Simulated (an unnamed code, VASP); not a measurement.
## Cross-check of Si91C5 (amorphous film on crystalline Si with 5 % C on Si sites, (110)) between VASP and the unnamed code

Aim: how closely do two programs agree when they are given the same cell, functional and k mesh? Of the first pair: The structure shown is the start of the unnamed-code relaxation below; VASP solves that cell, so the two are compared at the walk's first step.

Calculated with the unnamed code; plane waves, with VASP 6.6.1 beside it; PBE.

## Step 1: The starting structure

The cell holds 192 atoms: 182 Si and 10 C. Its edges and angles: a = 10.864 Å, b = 15.364 Å, c = 35.661 Å, α = 90.0°, β = 90.0°, γ = 90.0°. It derives from Si (diamond Si). As first built, before any earlier steps moved the atoms or strained the cell (in the runner's words): A 2 x 2 x 3 block of diamond Si (a = 5.432 A), 5 % of Si replaced at random by C with its (110) planes normal to z; the lower 33 % held fixed, the rest melted at 3500 K for 10 ps and cooled to 500 K at 100 K/ps with the Tersoff potential (Tersoff, Phys. Rev. B 39, 5566 (1989)); then all atoms free for 10 ps at 500 K, under. . Vacuum lies along c.

## Step 2: unnamed code: relaxation, PBE

The unnamed code runs on its default PAW (the set named soft_2) files.

The two programs are compared at the cell with which this relaxation starts, whose forces are those of its first step.

File input.yaml:

```yaml
crystal:
  lattice:
    - [10.864, 0.0, 0.0]
    - [0.0, 15.36402, 0.0]
    - [0.0, 0.0, 35.66062]
  atoms:
    - { symbol: Si, position: [0.02181, 0.80784, 0.96207] }
    - { symbol: Si, position: [0.15471, 0.81276, 0.01095] }
    - { symbol: Si, position: [0.28596, 0.18776, 0.00901] }
    - { symbol: Si, position: [0.41295, 0.17487, 0.06543] }
    - { symbol: Si, position: [0.27114, 0.94914, 0.00284] }
    - { symbol: Si, position: [0.40216, 0.97498, 0.05882] }
    - { symbol: Si, position: [0.01818, 0.80762, 0.06318] }
    - { symbol: Si, position: [0.14732, 0.8271, 0.11998] }
    - { symbol: Si, position: [0.02821, 0.06946, 0.05631] }
    - { symbol: Si, position: [0.10701, 0.06497, 0.12043] }
    - { symbol: Si, position: [0.26523, 0.95517, 0.11194] }
    - { symbol: Si, position: [0.40286, 0.94058, 0.95179] }
    - { symbol: Si, position: [0.26636, 0.17872, 0.11903] }
    - { symbol: Si, position: [0.40329, 0.19515, 0.95491] }
    - { symbol: Si, position: [0.99577, 0.07123, 0.96017] }
    - { symbol: Si, position: [0.1525, 0.07118, 0.00323] }
    - { symbol: Si, position: [0.99785, 0.30466, 0.95894] }
    - { symbol: Si, position: [0.15116, 0.314, 0.00645] }
    - { symbol: Si, position: [0.2754, 0.69189, 0.01227] }
    - { symbol: Si, position: [0.39375, 0.69833, 0.06587] }
    - { symbol: Si, position: [0.29138, 0.43987, 0.00468] }
    - { symbol: Si, position: [0.39663, 0.44471, 0.06356] }
    - { symbol: Si, position: [0.02452, 0.3128, 0.06401] }
    - { symbol: Si, position: [0.15526, 0.3097, 0.11483] }
    - { symbol: Si, position: [0.03149, 0.56204, 0.06238] }
    - { symbol: Si, position: [0.14329, 0.57192, 0.11542] }
    - { symbol: Si, position: [0.26726, 0.44268, 0.1189] }
    - { symbol: C, position: [0.4198, 0.44019, 0.97054] }
    - { symbol: Si, position: [0.26629, 0.68722, 0.11977] }
    - { symbol: Si, position: [0.39178, 0.67992, 0.95542] }
[... 156 atom lines left out ...]
    - { symbol: Si, position: [0.0504, 0.85577, 0.55681] }
    - { symbol: Si, position: [0.51237, 0.5569, 0.25756] }
    - { symbol: Si, position: [0.1906, 0.48708, 0.5158] }
    - { symbol: Si, position: [0.64771, 0.70439, 0.38652] }
    - { symbol: Si, position: [0.43665, 0.68863, 0.2902] }
    - { symbol: Si, position: [0.49637, 0.20206, 0.53419] }
kpoints:
  mp_grid: { grid: [1, 1, 1] }
hamiltonian:
  xc: pbe
scf:
  occupations: { method: gaussian, width: 0.05 }
output:
  forces: true
relax:
  f_tol: 0.05
  max_steps: 120
```

Started as:

```
$ dft run input.yaml --threads 4 --pin off --max-ram 15872MiB --backend cpu --events-out ev --progress --plain --runs-dir out
```

Numbers of over 12 decimals in the logs are rounded to 6 here.

The log of the run:

```text
Engine: dft, x86_64-unknown-linux-gnu
Pseudopotentials: kind: paw
Pseudopotential: Si, paw, valence charge 4, recommended cutoff 420 eV (normal), Si.paw
Pseudopotential: C, paw, valence charge 4, recommended cutoff 420 eV (normal), C.paw
Functional definition: PBE
  parameter kappa = 0.804
  parameter beta = 0.066725
  exchange = pbe_x(kappa = kappa, mu = beta*pi^2/3)
  correlation = pbe_c(beta = beta)
Crystal: 192 atoms, lattice volume = 5952.282 Å³
Basis set: ecut = 420 eV, 116373 PW (Γ), exchange–correlation on 150×216×480 points (8 copies of the dense FFT grid, shifted against one another)
Bands: 576, of which v1, the nominal top of the filled ones, is band 384 counted from 1 (383 counted from 0)
Symmetry: 1 space group operations
Space group: P1 (ITA 1), of the structure as read, at distance tolerance 1.8e-4 Å
k-points: 1
Non-local potential: Si, projectors of the file, l = 0: 2, l = 1: 2, l = 2: 2
Non-local potential: C, projectors of the file, l = 0: 2, l = 1: 2, l = 2: 1
PAW form: soft (Blöchl's): semilocal exchange-correlation on the pseudo side does not see the compensation charge
PAW one-centre angular grid: Si, 110 points (default); XC on 64 Gauss nodes
PAW one-centre angular grid: C, 110 points (default); XC on 64 Gauss nodes
Initial density: superposition of atomic densities (neutral atoms: chi_scale 0, normalization atom), corrected by the library's trained network
Initial wavefunctions: pseudopotential atomic-orbital guess
Functional: x = pbe(κ = 0.804, μ = 0.219515), c = pbe(β = 0.066725)
SCF iter   1: F=—  HF=-118147.606128 eV  |F-HF|=—  |Δ(HF+E_count)|=         —  Δρ=3.96e-3  dr2=7.86e0  ethr=1.77e-3  ⟨swp⟩=8.0  Hψ=3323  notcnv=0  defer=121
preconditioner: auto → LDOS  [metal: Δε(μ)=0.039 eV  Ē_g=7.579 eV  σ=0.050 eV  W_gap=0.42  n_scr=728 (ndim 8)  ℏωp=13.3 eV  f_vac=0.320  D(μ)=60.72/eV (n_scr^D=256)  β→1.0]
SCF iter   2: F=—  HF=-118147.284891 eV  |F-HF|=—  |Δ(HF+E_count)|=   3.21e-1  Δρ=2.18e-3  dr2=2.82e0  ethr=1.02e-3  ⟨swp⟩=2.0  Hψ=673  notcnv=0  defer=134
SCF iter   3: F=—  HF=-118147.142931 eV  |F-HF|=—  |Δ(HF+E_count)|=   1.42e-1  Δρ=7.24e-4  dr2=2.63e-1  ethr=3.67e-4  ⟨swp⟩=2.0  Hψ=456  notcnv=0  defer=174
SCF iter   4: F=—  HF=-118147.141171 eV  |F-HF|=—  |Δ(HF+E_count)|=   1.76e-3  Δρ=3.61e-4  dr2=3.10e-2  ethr=3.43e-5  ⟨swp⟩=2.0  Hψ=403  notcnv=0  defer=174
SCF iter   5: F=—  HF=-118147.140225 eV  |F-HF|=—  |Δ(HF+E_count)|=   9.46e-4  Δρ=1.81e-4  dr2=5.76e-3  ethr=4.03e-6  ⟨swp⟩=2.0  Hψ=958  notcnv=0  defer=174
SCF iter   6: F=—  HF=-118147.140131 eV  |F-HF|=—  |Δ(HF+E_count)|=   9.45e-5  Δρ=1.11e-4  dr2=2.72e-3  ethr=7.49e-7  ⟨swp⟩=2.0  Hψ=788  notcnv=0  defer=174
SCF iter   7: F=—  HF=-118147.139910 eV  |F-HF|=—  |Δ(HF+E_count)|=   2.21e-4  Δρ=4.95e-5  dr2=4.54e-4  ethr=3.55e-7  ⟨swp⟩=2.0  Hψ=787  notcnv=0  defer=174
SCF iter   8: F=—  HF=-118147.139884 eV  |F-HF|=—  |Δ(HF+E_count)|=   2.56e-5  Δρ=2.16e-5  dr2=9.73e-5  ethr=5.91e-8  ⟨swp⟩=2.0  Hψ=618  notcnv=0  defer=174
SCF iter   9: F=-118147.139863 eV  HF=-118147.139883 eV  |F-HF|=2.00e-5  |Δ(HF+E_count)|=   7.72e-7  Δρ=1.02e-5  dr2=2.71e-5  ethr=8.14e-9  ⟨swp⟩=4.0  Hψ=1578  notcnv=0
SCF 1 converged in 9 iterations: F = -118147.139863 eV  dr2 = 2.71e-5
  greatest PAW one-centre occupation: 0.712 electrons in one spin orbital (limit 2), on the Si atom at site 186 (counted from 0), in its partial waves of l = 0
relax step   1: F+E_penalty+E_count = -118147.13986344 eV  Δ(F+E_penalty+E_count) = +0.000e0 eV  max|allowed force component| = 2.547e0 eV/Å  Δτ_max = 0.0000 Å  (9 SCF iters, dr2 threshold 6.25e-5 eV, accepted)
Initial density: handed on by an earlier stage of this run
Initial wavefunctions: those handed on with the density
iter 1 solved again at ethr=5.24e-4 eV; its pass at ethr=3.10e-3 eV (dr2=4.03e0 eV) is discarded
SCF iter   1: F=—  HF=-118156.600430 eV  |F-HF|=—  |Δ(HF+E_count)|=         —  Δρ=6.36e-3  dr2=4.15e0  ethr=5.24e-4  ⟨swp⟩=1.0  Hψ=2053  notcnv=0  defer=171
preconditioner: auto → LDOS  [insulator: Δε(μ)=0.054 eV  Ē_g=7.617 eV  σ=0.050 eV  W_gap=0.56  n_scr=728 (ndim 8)  ℏωp=13.3 eV  f_vac=0.325  D(μ)=50.11/eV (n_scr^D=184)  ε∞_Penn≈4.1  β→1.0]
SCF iter   2: F=—  HF=-118156.389117 eV  |F-HF|=—  |Δ(HF+E_count)|=   2.11e-1  Δρ=3.15e-3  dr2=2.35e0  ethr=5.24e-4  ⟨swp⟩=4.0  Hψ=813  notcnv=0  defer=171
SCF iter   3: F=—  HF=-118155.976638 eV  |F-HF|=—  |Δ(HF+E_count)|=   4.12e-1  Δρ=8.85e-4  dr2=1.97e-1  ethr=3.06e-4  ⟨swp⟩=3.0  Hψ=812  notcnv=0  defer=171
SCF iter   4: F=—  HF=-118155.950405 eV  |F-HF|=—  |Δ(HF+E_count)|=   2.62e-2  Δρ=3.12e-4  dr2=1.97e-2  ethr=2.56e-5  ⟨swp⟩=2.0  Hψ=660  notcnv=0  defer=171
SCF iter   5: F=—  HF=-118155.948685 eV  |F-HF|=—  |Δ(HF+E_count)|=   1.72e-3  Δρ=1.56e-4  dr2=5.48e-3  ethr=2.56e-6  ⟨swp⟩=2.0  Hψ=807  notcnv=0  defer=176
[...]
- { symbol: Si, position: [0.665645, 0.057847, 0.426504] }
    - { symbol: Si, position: [0.950958, 0.095937, 0.506039] }
    - { symbol: Si, position: [0.977007, 0.575230, 0.347861] }
    - { symbol: Si, position: [0.671974, 0.318476, 0.536360] }
    - { symbol: Si, position: [0.373392, 0.468513, 0.493691] }
    - { symbol: Si, position: [0.374838, 0.878455, 0.405489] }
    - { symbol: Si, position: [0.507856, 0.592395, 0.480994] }
    - { symbol: C, position: [0.160413, 0.182562, 0.442443] }
    - { symbol: Si, position: [0.790960, 0.135237, 0.466833] }
    - { symbol: Si, position: [0.502823, 0.238807, 0.476091] }
    - { symbol: Si, position: [0.030124, 0.322096, 0.169224] }
    - { symbol: Si, position: [0.144534, 0.243430, 0.215702] }
    - { symbol: Si, position: [0.629808, 0.485767, 0.319890] }
    - { symbol: Si, position: [0.650696, 0.085738, 0.222327] }
    - { symbol: Si, position: [0.379626, 0.484198, 0.234598] }
    - { symbol: Si, position: [0.579696, 0.346819, 0.288204] }
    - { symbol: Si, position: [0.762957, 0.225447, 0.223844] }
    - { symbol: Si, position: [0.925902, 0.955957, 0.168299] }
    - { symbol: Si, position: [0.452721, 0.820706, 0.264160] }
    - { symbol: Si, position: [0.854229, 0.833673, 0.316354] }
    - { symbol: Si, position: [0.674567, 0.907250, 0.343954] }
    - { symbol: Si, position: [0.626103, 0.824000, 0.221250] }
    - { symbol: Si, position: [0.147363, 0.890747, 0.316197] }
    - { symbol: Si, position: [0.415086, 0.686103, 0.174088] }
    - { symbol: Si, position: [0.023188, 0.580786, 0.168196] }
[...]
- { symbol: C, position: [0.669260, 0.575935, 0.217353] }
[...]
- { symbol: C, position: [0.674016, 0.258310, 0.313592] }
[...]
- { symbol: C, position: [0.520512, 0.384462, 0.408990] }
[...]
- { symbol: Si, position: [0.222248, 0.769719, 0.416598] }
    - { symbol: Si, position: [0.057188, 0.392725, 0.416856] }
    - { symbol: Si, position: [0.047791, 0.784354, 0.539512] }
    - { symbol: Si, position: [0.555929, 0.554487, 0.258038] }
    - { symbol: Si, position: [0.158738, 0.502237, 0.491710] }
    - { symbol: Si, position: [0.669676, 0.698418, 0.392753] }
    - { symbol: Si, position: [0.445394, 0.676641, 0.288422] }
    - { symbol: Si, position: [0.449964, 0.205242, 0.539041] }
```

Elapsed: 25 min, on 4 threads of AMD EPYC 9R14 (Zen 4), shared host; peak memory 7.7 GiB.

## Step 3: VASP: single point, PBE, start cell, pair 1

The same cell, functional, mesh and smearing now go to VASP, with its own data sets.

Lines of VASP's logs that name or quote its potential files are left out.

File INCAR:

```
SYSTEM = Si91C5
PREC = Accurate
ENCUT = 520
EDIFF = 1E-06
NELM = 120
ISMEAR = 0
SIGMA = 0.05
LREAL = Auto
ALGO = Normal
GGA = PE
NBANDS = 518
LORBIT = 11
LWAVE = .FALSE.
LCHARG = .FALSE.
ISIF = 2
LASPH = .TRUE.
GGA_COMPAT = .FALSE.
EFERMI = MIDGAP
```

File POSCAR:

```
Si91C5
1.0
   10.8640000000      0.0000000000      0.0000000000
    0.0000000000     15.3640200000      0.0000000000
    0.0000000000      0.0000000000     35.6606200000
Si C
182 10
Direct
    0.0218059647      0.8078419580      0.9620696443
    0.1547128130      0.8127625452      0.0109504546
    0.2859628130      0.1877568501      0.0090099387
    0.4129510309      0.1748695979      0.0654307188
    0.2711432253      0.9491396132      0.0028406685
    0.4021631075      0.9749792047      0.0588211871
    0.0181793078      0.8076206618      0.0631789352
    0.1473214286      0.8271012404      0.1199810884
    0.0282124448      0.0694609874      0.0563086116
    0.1070139912      0.0649699753      0.1204297626
    0.2652337997      0.9551731903      0.1119386034
    0.4028626657      0.9405806553      0.9517893968
    0.2663567747      0.1787227562      0.1190304599
    0.4032860825      0.1951507483      0.9549104867
    0.9957658321      0.0712313574      0.9601711916
    0.1525036819      0.0711792877      0.0032304542
    0.9978460972      0.3046598481      0.9589401418
    0.1511597938      0.3139998516      0.0064496916
    0.2753958027      0.6918892321      0.0122712393
    0.3937500000      0.6983328582      0.0658709804
    0.2913843888      0.4398718565      0.0046802327
    0.3966310751      0.4447078304      0.0635603083
    0.0245213549      0.3128022484      0.0640089825
    0.1552558910      0.3096975922      0.1148297478
    0.0314893225      0.5620404035      0.0623797343
    0.1432897644      0.5719206301      0.1154186327
    0.2672588365      0.4426771118      0.1188986619
    0.2662923417      0.6872224847      0.1197707724
    0.3917801915      0.6799197085      0.9554208536
    0.0059278351      0.5593978659      0.9595093972
[... 156 atom lines left out ...]
    0.3008192194      0.1920591095      0.2142811875
    0.0138715022      0.0419877089      0.1598598117
    0.2001196613      0.1956974802      0.4497201675
    0.6399576583      0.5661929625      0.2212805049
    0.6502301178      0.2932696000      0.3186988897
    0.5291881443      0.4071720813      0.4104499585
```

File KPOINTS:

```
Automatic mesh
0
Gamma
1 1 1
0 0 0
```

Potentials, in the order of the species: Si and C (PBE family, release 64).

Started as:

```
$ export OMP_NUM_THREADS=3
$ mpirun -np 1 vasp_gam
```

The log of the run:

```text
[banner, memory and clock lines left out]
running    1 mpi-ranks, on    1 nodes
[...]
Offloading initialized ...    1 GPUs detected
[...]
LDA part: xc-table for (Slater+PW92), standard interpolation
 POSCAR, INCAR and KPOINTS ok, starting setup
[...]
entering main loop
       N       E                     dE             d eps       ncg     rms          rms(c)
DAV:   1     0.423749581235E+04    0.42375E+04   -0.31840E+05  1036   0.124E+03
DAV:   2    -0.541885134401E+03   -0.47794E+04   -0.45439E+04  1256   0.223E+02
DAV:   3    -0.101770863312E+04   -0.47582E+03   -0.45997E+03  1432   0.623E+01
DAV:   4    -0.104372384521E+04   -0.26015E+02   -0.25727E+02  1520   0.163E+01
[...]
DAV:  39    -0.999799242234E+03   -0.41755E-05   -0.11273E-07   728   0.254E-04    0.295E-04
DAV:  40    -0.999799243916E+03   -0.16819E-05   -0.79206E-08   616   0.214E-04    0.179E-04
DAV:  41    -0.999799244869E+03   -0.95370E-06   -0.44697E-08   616   0.155E-04
   1 F= -.99979924E+03 E0= -.99974482E+03  d E =-.108841E+00
```

OUTCAR, selected parts (step 3):

```text
  FREE ENERGIE OF THE ION-ELECTRON SYSTEM (eV)
  ---------------------------------------------------
  free  energy   TOTEN  =      -999.7992448692 eV

  energy  without entropy=     -999.6904040643  energy(sigma->0) =     -999.74482447
```

## Step 4: Side by side

Known differences besides the potentials themselves: the cutoff is 420 eV in the unnamed code and 520 eV in VASP (PREC = Accurate, projectors in real space). Total energies have different zeros and are not compared.

Forces on 10 of the 192 atoms, those with the largest forces and the largest differences (eV/Å; atoms numbered as in POSCAR):

```
 atom        unnamed x, y, z           VASP x, y, z
 Si10   1.864, 0.066, -1.427   1.872, 0.063, -1.435
 Si28   0.409, 1.926, -0.471   0.409, 1.923, -0.470
 Si47  -0.341, -1.409, 0.107  -0.332, -1.419, 0.108
 Si74   0.109, 0.478, -1.174   0.103, 0.479, -1.161
 Si78   -1.531, 0.829, 0.851   -1.526, 0.826, 0.850
 Si95    0.322, 0.040, 1.456    0.314, 0.046, 1.446
Si104    0.768, 2.547, 0.419    0.762, 2.538, 0.418
Si156  -1.278, 1.166, -0.890  -1.276, 1.162, -0.890
Si159    0.664, 1.296, 1.233    0.664, 1.292, 1.230
Si163  -2.149, -1.655, 0.159  -2.142, -1.651, 0.157
```

The forces differ by 3.5 meV/Å r.m.s., which is 0.5 % of the r.m.s. force of 0.652 eV/Å (both taken over all components). Where the cell holds vacuum, a pressure given here is an average over it and none of the material.

## Step 5: unnamed code: relaxation, PBE

This run makes the geometry at which the two programs are then compared.

The structure compared here is the end of the unnamed-code relaxation.

This is the run of step 2 again, met here at its other cell.

## Step 6: VASP: single point, PBE, relaxed atoms in a fixed cell, pair 2

The same cell, functional, mesh and smearing now go to VASP, with its own data sets.

INCAR is that of step 3.

File POSCAR:

```
Si91C5
1.0
   10.8640000000      0.0000000000      0.0000000000
    0.0000000000     15.3640200000      0.0000000000
    0.0000000000      0.0000000000     35.6606200000
Si C
182 10
Direct
    0.9996000000      0.8221100000      0.9709100000
    0.1698100000      0.8242700000      0.0111100000
    0.2770800000      0.1894200000      0.0123200000
    0.4141700000      0.1788000000      0.0652500000
    0.2814400000      0.9559600000      0.0105300000
    0.4182100000      0.9655200000      0.0628600000
    0.0378700000      0.8225500000      0.0641300000
    0.1646000000      0.8194000000      0.1186700000
    0.0243900000      0.0716400000      0.0692900000
    0.1460500000      0.0638700000      0.1268300000
    0.2822200000      0.9495400000      0.1146600000
    0.4407900000      0.9595400000      0.9668300000
    0.2797700000      0.1891900000      0.1195000000
    0.4315300000      0.2002700000      0.9684700000
    0.0490800000      0.0799400000      0.9489300000
    0.1376900000      0.0713200000      0.0114500000
    0.9911600000      0.3323200000      0.9707200000
    0.1657900000      0.3214800000      0.0090900000
    0.2917500000      0.6976600000      0.0076700000
    0.4117200000      0.7002500000      0.0632900000
    0.2877700000      0.4482600000      0.0073000000
    0.3993800000      0.4466000000      0.0647100000
    0.0387700000      0.3232900000      0.0629000000
    0.1627600000      0.3198000000      0.1171000000
    0.0372500000      0.5735700000      0.0628400000
    0.1584500000      0.5741100000      0.1171900000
    0.2822500000      0.4492000000      0.1206700000
    0.2909900000      0.6936300000      0.1187100000
    0.3882200000      0.6848100000      0.9477300000
    0.9906400000      0.5789000000      0.9675600000
[... 156 atom lines left out ...]
    0.3014000000      0.2004000000      0.2133900000
    0.0787600000      0.0271200000      0.1767700000
    0.1604100000      0.1825600000      0.4424400000
    0.6692600000      0.5759300000      0.2173500000
    0.6740200000      0.2583100000      0.3135900000
    0.5205100000      0.3844600000      0.4089900000
```

KPOINTS is that of step 3.

The log of the run:

```text
[... set-up lines as in an earlier step ...]
 entering main loop
       N       E                     dE             d eps       ncg     rms          rms(c)
DAV:   1     0.425724905753E+04    0.42572E+04   -0.31898E+05  1036   0.124E+03
DAV:   2    -0.562596602536E+03   -0.48198E+04   -0.45856E+04  1258   0.224E+02
DAV:   3    -0.103103177586E+04   -0.46844E+03   -0.45388E+03  1416   0.620E+01
DAV:   4    -0.105845236517E+04   -0.27421E+02   -0.27206E+02  1576   0.166E+01
[...]
DAV:  42    -0.101756167594E+04   -0.25716E-05   -0.11224E-07   704   0.722E-04    0.104E-03
DAV:  43    -0.101756167741E+04   -0.14672E-05   -0.11760E-07   688   0.429E-04    0.593E-04
DAV:  44    -0.101756167758E+04   -0.16816E-06   -0.22434E-08   576   0.265E-04
   1 F= -.10175617E+04 E0= -.10175598E+04  d E =-.380430E-02
```

OUTCAR, selected parts (step 6):

```text
  FREE ENERGIE OF THE ION-ELECTRON SYSTEM (eV)
  ---------------------------------------------------
  free  energy   TOTEN  =     -1017.5616775758 eV

  energy  without entropy=    -1017.5578732737  energy(sigma->0) =    -1017.55977542
```

## Step 7: Side by side

The two programs side by side:

```
              quantity  unnamed  VASP  difference
gap on the k mesh (eV)   0.168  0.168       0.000
```

The largest component of a force difference here is 21 meV/Å. A gap on the mesh is an upper bound, since the band edges may lie between its points. Where the cell holds vacuum, a pressure given here is an average over it and none of the material.

## Step 8: Outcome

```
r.m.s. force difference (single point, PBE, start cell, pair 1)                            : 0.54 % of the r.m.s. force
difference in gap on the k mesh (single point, PBE, relaxed atoms in a fixed cell, pair 2) : 3.0e-5 eV
```

What this shows: The r.m.s. force difference is 0.54 % of the r.m.s. force (single point, PBE, start cell, pair 1), within the 3 % picked in this series as the mark of a large difference. How closely two codes agree says nothing of how well the functional describes the real material.

[Lines on the potential files, build, host, timing and source positions are cut from VASP's logs without a mark.]

[Logs are printed without paths, hosts, clocks, repeated set-up lines and the standing remarks that a program may print on its own settings, such as how far it seeks lower states.]

[Hosts, paths, dates, database ids (printed as entryN), source tags and the programs' standing remarks are cut or masked in the printed files.]

[VASP runs that did not converge can be left out without a line of their own.]
